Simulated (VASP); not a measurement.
## A VASP study of Cu2O (Cuprite) (PBEsol): structure first, properties next

What structure and properties does PBEsol give Cu2O (Cuprite), and how near are they to the measured ones? The steps: full relaxation (PBEsol), second relaxation, density, ELF and potential (PBEsol), bands along the symmetry lines (PBEsol), total and projected DOS (PBEsol), zone-centre phonons (PBEsol), optical spectrum (PBEsol), field gradients at the nuclei (PBEsol), core levels (PBEsol), band structure (HSE06) and bands along the symmetry lines (TB-mBJ). The start is a cell from a database of measured crystal structures.

Calculated with VASP 6.6.1; PBEsol; plane waves and PAW (Cu, O), in the first sound run; inputs show where later runs differ.

**Measured values to reproduce.**

“Phonons, Nature of Bonding and Their Relation to Anomalous Thermal Expansion Behavior of M2O (M=Au, Ag, Cu)” (2013, arxiv:1311.4701) quotes from earlier work for Cu2O, cuprite, simple cubic (powder, 293 K): lattice constant a (cubic lattice parameter) 4.268 Å [room-temperature value, includes thermal expansion effects].

“Importance of surface oxygen vacancies for ultrafast hot carrier relaxation and transport in Cu2O” (2021, arxiv:2103.03167) quotes from earlier work for Cu2O, cuprite (literature value for bulk): band gap (direct band gap, experimental column) 2.17 eV.

### 1. The starting structure

Before any relaxation, the start is as follows. The structure is cubic, space group Pn-3m (No. 224). Conventional cell: a = 4.269 Å, b = 4.269 Å, c = 4.269 Å, α = 90.00°, β = 90.00°, γ = 90.00°. Nearest to Cu lie 2 O at 1.85 Å. Nearest to O lie 4 Cu at 1.85 Å. Farther neighbours and most contacts between anions are not listed.

Coordinates:

```cif
data_structure
_symmetry_space_group_name_H-M 'Pn-3m:1'
_symmetry_Int_Tables_number 224
_cell_length_a 4.2685
_cell_length_b 4.2685
_cell_length_c 4.2685
_cell_angle_alpha 90.000
_cell_angle_beta 90.000
_cell_angle_gamma 90.000
_cell_volume 77.77
loop_
_atom_site_label
_atom_site_type_symbol
_atom_site_symmetry_multiplicity
_atom_site_Wyckoff_symbol
_atom_site_fract_x
_atom_site_fract_y
_atom_site_fract_z
_atom_site_occupancy
Cu1 Cu 4 b 0.25000 0.25000 0.25000 1
O1 O 2 a 0.00000 0.00000 0.00000 1
```

### 2. Full relaxation (PBEsol)

Properties are meant for the cell that this level of theory prefers, so cell and atoms are relaxed first (ISIF = 3) until forces and stress are small; EDIFFG sets the threshold. PBEsol restores the gradient expansion of exchange and is tuned for the cells of solids.

INCAR reads:

```
SYSTEM = Cu2O
PREC = Accurate
ENCUT = 520
EDIFF = 1E-06
NELM = 100
ISMEAR = 0
SIGMA = 0.05
LREAL = .FALSE.
ALGO = Normal
GGA = PS
NBANDS = 34
LASPH = .TRUE.
LORBIT = 11
LWAVE = .FALSE.
LCHARG = .FALSE.
KPAR = 4
IBRION = 2
NSW = 60
ISIF = 3
EDIFFG = -0.01
```

POSCAR reads:

```
Cu2O
1.0
    4.2685000000      0.0000000000      0.0000000000
    0.0000000000      4.2685000000      0.0000000000
    0.0000000000      0.0000000000      4.2685000000
Cu O
4 2
Direct
    0.2500000000      0.2500000000      0.2500000000
    0.2500000000      0.7500000000      0.7500000000
    0.7500000000      0.7500000000      0.2500000000
    0.7500000000      0.2500000000      0.7500000000
    0.0000000000      0.0000000000      0.0000000000
    0.5000000000      0.5000000000      0.5000000000
```

KPOINTS reads:

```
Automatic mesh
0
Gamma
5 5 5
0 0 0
```

Potentials, in the order of the species: Cu and O (PBE family, release 64).

Command:

```console
$ mpirun -np 4 vasp_std
```

Output:

```text
[banner, memory and clock lines left out]
running    4 mpi-ranks, on    1 nodes
 distrk:  each k-point on    1 cores,    4 groups
 distr:  one band on    1 cores,    1 groups

 POSCAR found type information on POSCAR CuO
 POSCAR found :  2 types and       6 ions
|                                                                             |
|               ----> ADVICE to this user running VASP <----                  |
|                                                                             |
|     You enforced a specific xc type in the INCAR file but a different       |
|     [... a line on the potential file left out ...]
|     I HOPE YOU KNOW WHAT YOU ARE DOING!                                     |
|                                                                             |

 LDA part: xc-table for (Slater+PW92), standard interpolation
 POSCAR, INCAR and KPOINTS ok, starting setup
 FFT: planning ... GRIDC
 FFT: planning ... GRID_SOFT
 FFT: planning ... GRID
 WAVECAR not read
 entering main loop
       N       E                     dE             d eps       ncg     rms          rms(c)
DAV:   1     0.531574068817E+03    0.53157E+03   -0.25611E+04   680   0.260E+03
DAV:   2     0.584093748193E+02   -0.47316E+03   -0.45948E+03   682   0.475E+02
DAV:   3    -0.301507384800E+02   -0.88560E+02   -0.84992E+02   964   0.225E+02
DAV:   4    -0.361381866678E+02   -0.59874E+01   -0.58985E+01  1056   0.659E+01
DAV:   5    -0.362084780379E+02   -0.70291E-01   -0.70041E-01   962   0.888E+00    0.193E+01
DAV:   6    -0.339165379030E+02    0.22919E+01   -0.71094E+01   890   0.158E+02    0.136E+01
DAV:   7    -0.298713333952E+02    0.40452E+01   -0.16753E+01   870   0.101E+02    0.330E+00
DAV:   8    -0.299853513753E+02   -0.11402E+00   -0.22462E+00   938   0.978E+00    0.157E+00
DAV:   9    -0.299597744241E+02    0.25577E-01   -0.14329E-01   954   0.497E+00    0.897E-01
DAV:  10    -0.299471345131E+02    0.12640E-01   -0.72133E-02   966   0.496E+00    0.279E-01
DAV:  11    -0.299458272482E+02    0.13073E-02   -0.73370E-03  1070   0.110E+00    0.540E-02
DAV:  12    -0.299458064315E+02    0.20817E-04   -0.72407E-04   848   0.277E-01    0.315E-02
DAV:  13    -0.299458046375E+02    0.17940E-05   -0.22453E-04   918   0.229E-01    0.149E-02
DAV:  14    -0.299458012569E+02    0.33806E-05   -0.21902E-05   902   0.101E-01    0.455E-03
DAV:  15    -0.299458009888E+02    0.26805E-06   -0.72673E-07   422   0.168E-02
   1 F= -.29945801E+02 E0= -.29945801E+02  d E =-.299458E+02
 curvature:   0.00 expect dE= 0.000E+00 dE for cont linesearch  0.000E+00
 trial: gam= 0.00000 g(F)=  0.363E-56 g(S)=  0.571E-01 ort = 0.000E+00 (trialstep = 0.100E+01)
 search vector abs. value=  0.571E-01
 bond charge predicted
       N       E                     dE             d eps       ncg     rms          rms(c)
DAV:   1    -0.315238939621E+02   -0.15781E+01   -0.23517E+01   800   0.779E+01    0.106E+01
DAV:   2    -0.307497040035E+02    0.77419E+00   -0.16918E+01   802   0.773E+01    0.527E+00
DAV:   3    -0.299906938887E+02    0.75901E+00   -0.33275E+00   770   0.418E+01    0.139E+00
DAV:   4    -0.299752326953E+02    0.15461E-01   -0.13741E-01   972   0.304E+00    0.906E-01
DAV:   5    -0.299707452595E+02    0.44874E-02   -0.81549E-02  1086   0.509E+00    0.689E-01
DAV:   6    -0.299607274927E+02    0.10018E-01   -0.31523E-02  1002   0.292E+00    0.168E-01
DAV:   7    -0.299606625767E+02    0.64916E-04   -0.52086E-03   934   0.482E-01    0.343E-02
DAV:   8    -0.299606676162E+02   -0.50395E-05   -0.30491E-04   952   0.124E-01    0.226E-02
DAV:   9    -0.299606595378E+02    0.80784E-05   -0.32135E-05   934   0.667E-02    0.816E-03
DAV:  10    -0.299606588180E+02    0.71984E-06   -0.42553E-06   698   0.155E-02
   2 F= -.29960659E+02 E0= -.29960659E+02  d E =-.148578E-01
 trial-energy change:   -0.014858  1 .order   -0.014961   -0.057065    0.027143
 step:   0.6761(harm=  0.6777)  dis= 0.00000  next Energy=   -29.965059 (dE=-0.193E-01)
 bond charge predicted
       N       E                     dE             d eps       ncg     rms          rms(c)
DAV:   1    -0.301226326323E+02   -0.16197E+00   -0.25065E+00   788   0.266E+01    0.321E+00
DAV:   2    -0.300224130739E+02    0.10022E+00   -0.14605E+00   800   0.225E+01    0.140E+00
DAV:   3    -0.299703873296E+02    0.52026E-01   -0.27599E-01   826   0.113E+01    0.550E-01
DAV:   4    -0.299667990222E+02    0.35883E-02   -0.58754E-03   986   0.139E+00    0.286E-01
DAV:   5    -0.299654177288E+02    0.13813E-02   -0.29041E-03  1168   0.105E+00    0.105E-01
DAV:   6    -0.299652032877E+02    0.21444E-03   -0.10169E-03  1024   0.388E-01    0.187E-02
DAV:   7    -0.299652102510E+02   -0.69632E-05   -0.99515E-05   818   0.652E-02    0.866E-03
DAV:   8    -0.299652113651E+02   -0.11141E-05   -0.30957E-06   558   0.216E-02    0.174E-03
DAV:   9    -0.299652118020E+02   -0.43697E-06   -0.46523E-07   380   0.830E-03
   3 F= -.29965212E+02 E0= -.29965212E+02  d E =-.194108E-01
 curvature:  -0.34 expect dE=-0.370E-05 dE for cont linesearch -0.370E-05
 trial: gam=-0.01365 g(F)=  0.748E-56 g(S)=  0.109E-04 ort = 0.790E-03 (trialstep = 0.935E+00)
 search vector abs. value=  0.219E-08
 reached required accuracy - stopping structural energy minimisation
```

It took 13 s on 4 MPI ranks of Intel Xeon 6975P-C (Granite Rapids), shared host; peak memory 0.73 GiB; 44 s of CPU time.

Lines that name or quote the potential files are left out of all logs, and their timing lines are given in words.

Parts of OUTCAR (step 2):

```text
ion  position               nearest neighbor table
   1  0.250  0.250  0.250-   5 1.85   6 1.85
   2  0.250  0.750  0.750-   5 1.85   6 1.85
   3  0.750  0.750  0.250-   5 1.85   6 1.85
   4  0.750  0.250  0.750-   5 1.85   6 1.85
   5  0.000  0.000  0.000-   1 1.85   2 1.85   3 1.85   4 1.85
   6  0.500  0.500  0.500-   1 1.85   2 1.85   3 1.85   4 1.85

  LATTYP: Found a simple cubic cell.
 ALAT       =     4.2685000000

 Subroutine GETGRP returns: Found 48 space group operations
 (whereof 24 operations were pure point group operations)

The static configuration has the point symmetry T_d .
 The point group associated with its full space group is O_h .

 Found     10 irreducible k-points:

   k-points           NKPTS =     10   k-points in BZ     NKDIM =     10   number of bands    NBANDS=     34

   dimension x,y,z NGX =    32 NGY =   32 NGZ =   32
   dimension x,y,z NGXF=    64 NGYF=   64 NGZF=   64

   ENCUT  =  520.0 eV  38.22 Ry    6.18 a.u.   7.94  7.94  7.94*2*pi/ulx,y,z

   NELECT =      56.0000    total number of electrons

 k-points in reciprocal lattice and weights: Automatic mesh
   0.00000000  0.00000000  0.00000000       0.008
   0.20000000  0.00000000  0.00000000       0.048
   0.40000000  0.00000000  0.00000000       0.048
   0.20000000  0.20000000  0.00000000       0.096
   0.40000000  0.20000000  0.00000000       0.192
   0.40000000  0.40000000  0.00000000       0.096
   0.20000000  0.20000000  0.20000000       0.064
   0.40000000  0.20000000  0.20000000       0.192
   0.40000000  0.40000000  0.20000000       0.192
   0.40000000  0.40000000  0.40000000       0.064

 average (electrostatic) potential at core
       1 -65.7635       2 -65.7635       3 -65.7635       4 -65.7635       5 -71.8845
       6 -71.8845

 E-fermi :   5.0441

 k-point     1 :       0.0000    0.0000    0.0000
  band No.  band energies     occupation
    ...
     24       3.2143      2.00000
     25       3.2143      2.00000
     26       4.8266      2.00000
     27       4.8266      2.00000
     28       4.8266      2.00000
     29       5.3755      0.00000
     30       5.9402      0.00000
     31       5.9402      0.00000
     32      12.8455      0.00000
     33      12.8455      0.00000
    ...

 k-point     2 :       0.2000    0.0000    0.0000
  band No.  band energies     occupation
    ...
     24       3.1906      2.00000
     25       3.1906      2.00000
     26       3.6953      2.00000
     27       4.7254      2.00000
     28       4.7254      2.00000
     29       5.7227      0.00000
     30       6.5721      0.00000
     31       7.1394      0.00000
     32      12.2665      0.00000
     33      12.4073      0.00000
    ...

 k-point     3 :       0.4000    0.0000    0.0000
  band No.  band energies     occupation
    ...
     24       3.1014      2.00000
     25       3.5073      2.00000
     26       3.5073      2.00000
     27       4.4795      2.00000
     28       4.4795      2.00000
     29       6.6120      0.00000
     30       7.4893      0.00000
     31       8.0583      0.00000
     32      10.0559      0.00000
     33      12.3628      0.00000
    ...

  Total       -0.0212857     -0.0212857     -0.0212857     -0.0000000     -0.0000000     -0.0000000
  in kB       -0.4496884     -0.4496884     -0.4496884     -0.0000000     -0.0000000     -0.0000000
  external PRESSURE =      -0.4496884 kB  Pullay stress =       0.0000000 kB

  energy-cutoff  :      520.00
  volume of cell :       75.84
      direct lattice vectors                 reciprocal lattice vectors
     4.232811920  0.000000000  0.000000000     0.236249571 -0.000000000 -0.000000000
     0.000000000  4.232811920 -0.000000000    -0.000000000  0.236249571  0.000000000
     0.000000000 -0.000000000  4.232811920    -0.000000000  0.000000000  0.236249571

 POSITION                                       TOTAL-FORCE (eV/Angst)
 -----------------------------------------------------------------------------------
      1.05820      1.05820      1.05820         0.000000     -0.000000     -0.000000
      1.05820      3.17461      3.17461         0.000000      0.000000     -0.000000
      3.17461      3.17461      1.05820         0.000000     -0.000000     -0.000000
      3.17461      1.05820      3.17461        -0.000000     -0.000000      0.000000
      0.00000      0.00000      0.00000         0.000000      0.000000      0.000000
      2.11641      2.11641      2.11641         0.000000      0.000000      0.000000
 -----------------------------------------------------------------------------------
    total drift:                               -0.000000      0.000000      0.000000

  FREE ENERGIE OF THE ION-ELECTRON SYSTEM (eV)
  ---------------------------------------------------
  free  energy   TOTEN  =       -29.9652118020 eV

  energy  without entropy=      -29.9652118020  energy(sigma->0) =      -29.96521180

 reached required accuracy - stopping structural energy minimisation

 total charge
# of ion       s       p       d       tot
------------------------------------------
    1        0.435   0.344   9.224  10.003
    2        0.435   0.344   9.224  10.003
    3        0.435   0.344   9.224  10.003
    4        0.435   0.344   9.224  10.003
    5        1.538   3.478   0.000   5.016
    6        1.538   3.478   0.000   5.016
--------------------------------------------------
tot          4.817   8.331  36.894  50.042

[... 3 further parts left out ...]
```

CONTCAR:

```
Cu2O
   1.00000000000000
     4.2328119204379524    0.0000000000000000    0.0000000000000000
     0.0000000000000000    4.2328119204379524   -0.0000000000000000
     0.0000000000000000   -0.0000000000000000    4.2328119204379524
  Cu              O
     4     2
Direct
     0.2500000000000000    0.2500000000000000    0.2500000000000000
     0.2500000000000000    0.7500000000000000    0.7500000000000000
     0.7500000000000000    0.7500000000000000    0.2500000000000000
     0.7500000000000000    0.2500000000000000    0.7500000000000000
     0.0000000000000000    0.0000000000000000    0.0000000000000000
     0.5000000000000000    0.5000000000000000    0.5000000000000000
```

The gap is read on the k-mesh alone, so it is an upper bound where the band edges lie off the mesh. The PAW data sets were made with PBE, which is usual practice but a small mismatch for other functionals. The run keeps the 48 symmetry operations of its start, so it cannot find a distortion of lower symmetry.

Relaxation path:

```csv
step,energy less that of the first step (eV),largest force (eV/Å),pressure (GPa),volume (Å³)
1,0.0000,0.0000,-3.17,77.77
2,-0.0149,0.0000,1.56,74.92
3,-0.0194,0.0000,-0.04,75.84
```

```csv
"conventional cell, symmetrised",before,after,change
a (Å),4.269,4.233,-0.8 %
b (Å),4.269,4.233,-0.8 %
c (Å),4.269,4.233,-0.8 %
volume (Å³/atom),12.96,12.64,-2.5 %
```

The relaxed structure:

```xyz
6
Lattice="4.2328 0.0000 0.0000 0.0000 4.2328 0.0000 0.0000 0.0000 4.2328" Properties=species:S:1:pos:R:3 pbc="T T T"
Cu    1.0582    1.0582    1.0582
Cu    1.0582    3.1746    3.1746
Cu    3.1746    3.1746    1.0582
Cu    3.1746    1.0582    3.1746
O     0.0000    0.0000    0.0000
O     2.1164    2.1164    2.1164
```

A gap read on the k-mesh alone can miss the band edges.

This step gave:

* electrons: 56
* bands: 34
* irreducible k-points: 10
* symmetry operations: 48
* free energy (TOTEN): -29.97 eV
* Fermi energy: 5.044 eV
* pressure: -0.04497 GPa
* metallic: no
* valence top at k: 0, 0, 0
* conduction bottom at k: 0, 0, 0
* least direct gap at k: 0, 0, 0
* SCF cycles over all ionic steps: 34
* gap on the k-mesh: 0.5489 eV
* least direct gap on the k-mesh: 0.5489 eV

It ends with forces that vanish by symmetry and a pressure of -0.04 GPa. The volume lies -2.5 % from that of the database's start, which holds the thermal and zero-point expansion of its experiment.

(Continued in part 2 of 7.)

[Lines on the potential files, build, host, timing and source positions are cut from VASP's logs without a mark.]

[Logs are printed without paths, hosts, clocks, repeated set-up lines and the standing remarks that a program may print on its own settings, such as how far it seeks lower states.]

[Hosts, paths, dates, database ids (printed as entryN), source tags and the programs' standing remarks are cut or masked in the printed files.]

[A measured line is paired with the nearest computed mode of its activity, which favours agreement.]

[In band tables of VASP the shares of atoms and orbitals are scaled to a sum of 1 inside the atoms' spheres.]
